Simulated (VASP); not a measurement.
# SbAs (P-1) in VASP: single point with PBEsol

Aim: the single point of SbAs with PBEsol.

Program: VASP 6.6.1. These are calculated values, not measurements. Logs are shortened: lines on timing, memory, paths and dates and some standing lists are left out, and cuts for length are marked.

### 1 The cell of the first run

The typed cell holds 2 atoms: a = 4.082 Å, b = 4.105 Å, c = 4.094 Å, α = 59.98°, β = 59.03°, γ = 59.51°.

### 2 Single point, PBEsol

INCAR

```
ALGO = Normal
EDIFF = 1E-6
ENCUT = 520
GGA = PS
ISIF = 2
ISMEAR = 0
LASPH = T
LCHARG = F
LREAL = F
LWAVE = F
NBANDS = 12
NELM = 60
PREC = Accurate
SIGMA = 0.05
```

KPOINTS

```
k-points
0
Gamma
  10 10 10
```

POSCAR

```
SbAs
1.0
    2.0198283517      1.1526047255      3.3546639500
   -2.0432867577      1.1932358766      3.3546639500
    0.0234584060     -2.3458406021      3.3546639500
Sb As
1 1
Direct
    0.5000000000      0.5000000000      0.5000000000
    0.0000000000      0.0000000000      0.0000000000
```

Potentials or basis: VASP PAW PBE potentials, release 64 (Sb, As).

Started as:

```bash
$ cat potpaw_PBE.64/Sb/POTCAR potpaw_PBE.64/As/POTCAR > POTCAR
$ mpirun -np 1 vasp_std > vasp.out
```

OUTCAR:

```text
EDIFF = 1E-6
   ENCUT = 520
   GGA = PS
   ISIF = 2
   ISMEAR = 0
   LASPH = T
   LREAL = F
   NELM = 60
   PREC = Accurate

 ion  position               nearest neighbor table
   1  0.500  0.500  0.500-   2 2.87   2 2.87   2 2.88   2 2.88   2 2.90   2 2.90
   2  0.000  0.000  0.000-   1 2.87   1 2.87   1 2.88   1 2.88   1 2.90   1 2.90

  LATTYP: Found a triclinic cell.
 ALAT       =     7.0378736736
 B/A-ratio  =     0.5723289333
 C/A-ratio  =     0.5833000665
 COS(alpha) =     0.0057641724
 COS(beta)  =     0.2956275886
 COS(gamma) =     0.8635367632

  Lattice vectors:

 A1 = (   0.0703752180,  -7.0375218063,   0.0000000000)
 A2 = (  -1.9963699457,  -3.4984453276,   0.0000000000)
 A3 = (   2.0432867577,  -1.1932358766,  -3.3546639500)

Analysis of symmetry for initial positions (statically):
=====================================================================
 Subroutine PRICEL returns:
 Original cell was already a primitive cell.

 Routine SETGRP: Setting up the symmetry group for a
 triclinic supercell.

 Subroutine GETGRP returns: Found  2 space group operations
 (whereof  2 operations were pure point group operations)
 out of a pool of  2 trial point group operations.

The static configuration has the point symmetry S_2 .

Analysis of symmetry for dynamics (positions and initial velocities):
=====================================================================
 Subroutine PRICEL returns:
 Original cell was already a primitive cell.

 Routine SETGRP: Setting up the symmetry group for a
 triclinic supercell.

 Subroutine GETGRP returns: Found  2 space group operations
 (whereof  2 operations were pure point group operations)
 out of a pool of  2 trial point group operations.

The dynamic configuration has the point symmetry S_2 .

 Subroutine INISYM returns: Found  2 space group operations
 (whereof  2 operations are pure point group operations),
 and found     1 'primitive' translations

----------------------------------------------------------------------------------------

                                     Primitive cell

  volume of cell :      47.9573

  direct lattice vectors                    reciprocal lattice vectors
     2.019828352  1.152604726  3.354663950     0.247562292  0.144571097  0.099364150
    -2.043286758  1.193235877  3.354663950    -0.244720099  0.139648273  0.099364150
     0.023458406 -2.345840602  3.354663950    -0.002842194 -0.284219371  0.099364150

  length of vectors
     4.081908186  4.105192182  4.093566739     0.303415763  0.298768809  0.301101251

  position of ions in fractional coordinates (direct lattice)
     0.500000000  0.500000000  0.500000000
     0.000000000  0.000000000  0.000000000

  ion indices of the primitive-cell ions
   primitive index   ion index
                 1           1
                 2           2

----------------------------------------------------------------------------------------

 KPOINTS: k-points

Automatic generation of k-mesh.
 Grid dimensions read from file:
 generate k-points for:   10   10   10

 Generating k-lattice:

  Cartesian coordinates                     Fractional coordinates (reciprocal lattice)
     0.024756229  0.014457110  0.009936415     0.100000000 -0.000000000  0.000000000
    -0.024472010  0.013964827  0.009936415     0.000000000  0.100000000  0.000000000
    -0.000284219 -0.028421937  0.009936415     0.000000000  0.000000000  0.100000000

  Length of vectors
     0.030341576  0.029876881  0.030110125

  Shift w.r.t. Gamma in fractional coordinates (k-lattice)
     0.000000000  0.000000000  0.000000000

 Subroutine IBZKPT returns following result:
 ===========================================

 Found    504 irreducible k-points:

 Following reciprocal coordinates:
            Coordinates               Weight
  0.000000  0.000000  0.000000      1.000000
  0.100000  0.000000  0.000000      2.000000
  0.200000  0.000000  0.000000      2.000000
  0.300000 -0.000000  0.000000      2.000000
  0.400000  0.000000  0.000000      2.000000
  0.500000 -0.000000  0.000000      1.000000
[... 16 lines left out ...]
 -0.400000  0.200000 -0.000000      2.000000
 -0.300000  0.200000 -0.000000      2.000000
 [... further k-points ...]
   k-points           NKPTS =    504   k-points in BZ     NKDIM =    504   number of bands    NBANDS=     12
   number of dos      NEDOS =    301   number of ions     NIONS =      2
   total plane-waves  NPLWV =  28800
   dimension x,y,z NGX =    30 NGY =   32 NGZ =   30
   dimension x,y,z NGXF=    60 NGYF=   64 NGZF=   60
   ions per type =               1   1
   NGX,Y,Z   is equivalent  to a cutoff of  12.22, 12.96, 12.18 a.u.
   NGXF,Y,Z  is equivalent  to a cutoff of  24.44, 25.92, 24.37 a.u.
 SYSTEM =  unknown system
   PREC   = accura    normal or accurate (medium, high low for compatibility)
   ISTART =      0    job   : 0-new  1-cont  2-samecut
   ICHARG =      2    charge: 1-file 2-atom 10-const
   ISPIN  =      1    spin polarized calculation?
   LNONCOLLINEAR =      F non collinear calculations
   LSORBIT =      F    spin-orbit coupling
   LASPH  =      T    aspherical Exc in radial PAW
   ENCUT  =  520.0 eV  38.22 Ry    6.18 a.u.   7.59  7.63  7.61*2*pi/ulx,y,z
   NELM   =     60;   NELMIN=  2; NELMDL= -5     # of ELM steps
   EDIFF  = 0.1E-05   stopping-criterion for ELM
   LREAL  =      F    real-space projection
[... 7 lines left out ...]
   TEBEG  =    0.0;   TEEND  =   0.0 temperature during run
   PSTRESS=    0.0 pullay stress
   NELECT =      10.0000    total number of electrons
   NUPDOWN=      -1.0000    fix difference up-down
   EMIN   =  10.00;   EMAX   =-10.00  energy-range for DOS
   EFERMI =   0.00;   METHOD = LEGACY
   ISMEAR =     0;   SIGMA  =   0.05  broadening in eV -4-tet -1-fermi 0-gaus
   EFERMI_NEDOS =   21; number of points for ismear=-14 and -15
   IALGO  =     38    algorithm
   IMIX   =      4    mixing-type and parameters
     AMIX     =   0.40;   BMIX     =  1.00
     AMIX_MAG =   1.60;   BMIX_MAG =  1.00
  volume/ion in A,a.u.               =      23.98       161.82
  Fermi-wavevector in a.u.,A,eV,Ry     =   0.970786  1.834519 12.822467  0.942425
  Thomas-Fermi vector in A             =   2.100949
   LORBIT       =      0    0 simple, 1 ext, 2 COOP (PROOUT), +10 PAW based schemes
   GGA     = PS    functional components
   LHFCALC =     F    Hartree Fock is set to
   AEXX    =    0.0000 exact exchange contribution
   IVDW    =     0    specifies the selected vdW correction
   LEPSILON=     F    determine dielectric tensor
   LRPA    =     F    only Hartree local field effects (RPA)
 non-spin polarized calculation
 Gauss-broadening in eV      SIGMA  =   0.05
  energy-cutoff  :      520.00
  volume of cell :       47.96
 maximum number of plane-waves:      1310
   NGX = 15   NGY = 15   NGZ = 15

 number of electron      10.0000000 magnetization

 number of electron       9.9999999 magnetization

 Free energy of the ion-electron system (eV)
  ---------------------------------------------------
  ext. energy  EPLUGINS =         0.00000000
  ---------------------------------------------------
  free energy    TOTEN  =        -9.61591335 eV

  energy without entropy =       -9.61440114  energy(sigma->0) =       -9.61515725

 E-fermi :   6.9590     XC(G=0): -10.2358

 val. band max:        6.9510731695   @ k =   0.2000  -0.3000   0.4000
 cond. band min:       6.9609315316   @ k =   0.1000   0.1000   0.4000
 fundamental gap:      0.0098583620
 Fermi energy:         6.9590277705

 k-point     1 :       0.0000    0.0000    0.0000
  band No.  band energies     occupation
      1      -6.9173      2.00000
      2       2.2045      2.00000
      3       4.9420      2.00000
      4       5.1628      2.00000
      5       5.2561      2.00000
      6      10.5745      0.00000
      7      10.7465      0.00000
      8      10.9487      0.00000
      9      12.0914      0.00000
     10      12.1447      0.00000
     11      12.3993      0.00000
     12      14.5674      0.00000

 k-point     2 :       0.1000    0.0000    0.0000
  band No.  band energies     occupation
      1      -6.7925      2.00000
      2       1.6105      2.00000
      3       4.9671      2.00000
      4       5.1741      2.00000
      5       5.5810      2.00000
      6      10.0282      0.00000
      7      10.1946      0.00000
      8      10.3539      0.00000
      9      12.1913      0.00000
     10      12.3506      0.00000
     11      12.4446      0.00000
     12      15.3525      0.00000

 k-point     3 :       0.2000    0.0000    0.0000
  band No.  band energies     occupation
      1      -6.4209      2.00000
      2       0.3551      2.00000
      3       5.0546      2.00000
      4       5.2232      2.00000
      5       6.0675      2.00000
      6       8.9548      0.00000
      7       9.0988      0.00000
      8       9.3713      0.00000
      9      12.3728      0.00000
     10      13.0595      0.00000
     11      13.1815      0.00000
     12      17.0440      0.00000
[... 286 lines left out ...]
 k-point    23 :      -0.4000    0.2000   -0.0000
  band No.  band energies     occupation
      1      -4.1933      2.00000
      2      -2.8161      2.00000
      3       2.5887      2.00000
      4       4.5917      2.00000
      5       5.1784      2.00000
      6       8.3472      0.00000
      7       8.9732      0.00000
      8      11.3256      0.00000
      9      14.1224      0.00000
     10      14.9322      0.00000
     11      15.7776      0.00000
     12      19.2429      0.00000

 k-point    24 :      -0.3000    0.2000   -0.0000
  band No.  band energies     occupation
      1      -4.9226      2.00000
      2      -1.9802      2.00000
      3       2.6152      2.00000
      4       5.3112      2.00000
      5       5.9067      2.00000
      6       7.6045      0.00000
      7       8.4291      0.00000
      8      11.6642      0.00000
      9      13.4785      0.00000
     10      14.3615      0.00000
     11      16.2172      0.00000
     12      17.8500      0.00000

 [... further k-points ...]

------------------------ aborting loop because EDIFF is reached ----------------------------------------

  FORCE on cell =-STRESS in cart. coord.  units (eV):
  Direction    XX          YY          ZZ          XY          YZ          ZX
  --------------------------------------------------------------------------------------
  -------------------------------------------------------------------------------------
  Total        0.0524394     -0.0062054      0.0041501      0.1134835      0.0039732     -0.1428364
  in kB        1.7519174     -0.2073126      0.1386472      3.7913065      0.1327391     -4.7719414
  external PRESSURE =       0.5610840 kB  Pullay stress =       0.0000000 kB

 VOLUME and BASIS-vectors are now :
 -----------------------------------------------------------------------------
  energy-cutoff  :      520.00
  volume of cell :       47.96
      direct lattice vectors                 reciprocal lattice vectors
     2.019828352  1.152604726  3.354663950     0.247562292  0.144571097  0.099364150
    -2.043286758  1.193235877  3.354663950    -0.244720099  0.139648273  0.099364150
     0.023458406 -2.345840602  3.354663950    -0.002842194 -0.284219371  0.099364150

 POSITION                                       TOTAL-FORCE (eV/Angst)
 -----------------------------------------------------------------------------------
      0.00000      0.00000      5.03200        -0.000000      0.000000     -0.000000
      0.00000      0.00000      0.00000         0.000000      0.000000      0.000000
 -----------------------------------------------------------------------------------
    total drift:                                0.000000      0.000000     -0.000000

  FREE ENERGIE OF THE ION-ELECTRON SYSTEM (eV)
  ---------------------------------------------------
  free  energy   TOTEN  =        -9.6159133508 eV

  energy  without entropy=       -9.6144011441  energy(sigma->0) =       -9.61515725
```

Wall time 3.5 min (1 thread of Intel Xeon Platinum 8259CL at 2.50GHz (Skylake/Cascade Lake), shared host); peak memory 0.43 GiB.

Results:

```
Free energy            : -9.6159 eV
Pressure               : 0.1 GPa
Band gap on the k mesh : zero (bands 5 and 6 overlap by 0.45 eV)
```

Stress tensor (GPa, compression positive):
```
 0.18  0.38 -0.48
 0.38 -0.02  0.01
-0.48  0.01  0.01
```

Levels at points of the mesh, in eV from the Fermi level:
```tsv
k point	band 3	band 4	band 5	band 6	band 7	band 8
(0.00, 0.00, 0.00)	-2.02	-1.80	-1.70	3.62	3.79	3.99
(0.50, 0.00, 0.00)	-1.12	-1.10	-0.37	-0.35	-0.30	0.61
(0.00, 0.50, 0.00)	-1.06	-0.95	-0.36	-0.17	-0.07	0.79
(0.50, 0.50, 0.00)	-6.43	-4.12	-3.92	2.13	5.71	6.06
(0.00, 0.00, 0.50)	-1.09	-1.02	-0.35	-0.27	-0.20	0.70
(0.50, 0.00, 0.50)	-6.41	-4.14	-3.87	2.15	5.82	6.02
(0.00, 0.50, 0.50)	-6.44	-4.09	-3.99	2.11	5.78	5.94
(0.50, 0.50, 0.50)	-1.04	-0.94	-0.32	-0.20	-0.02	0.82
```

Caveat: the PAW data sets were made with another functional, which shifts forces and pressure a little; spin-orbit coupling is left out, which moves the levels of the heavy elements.
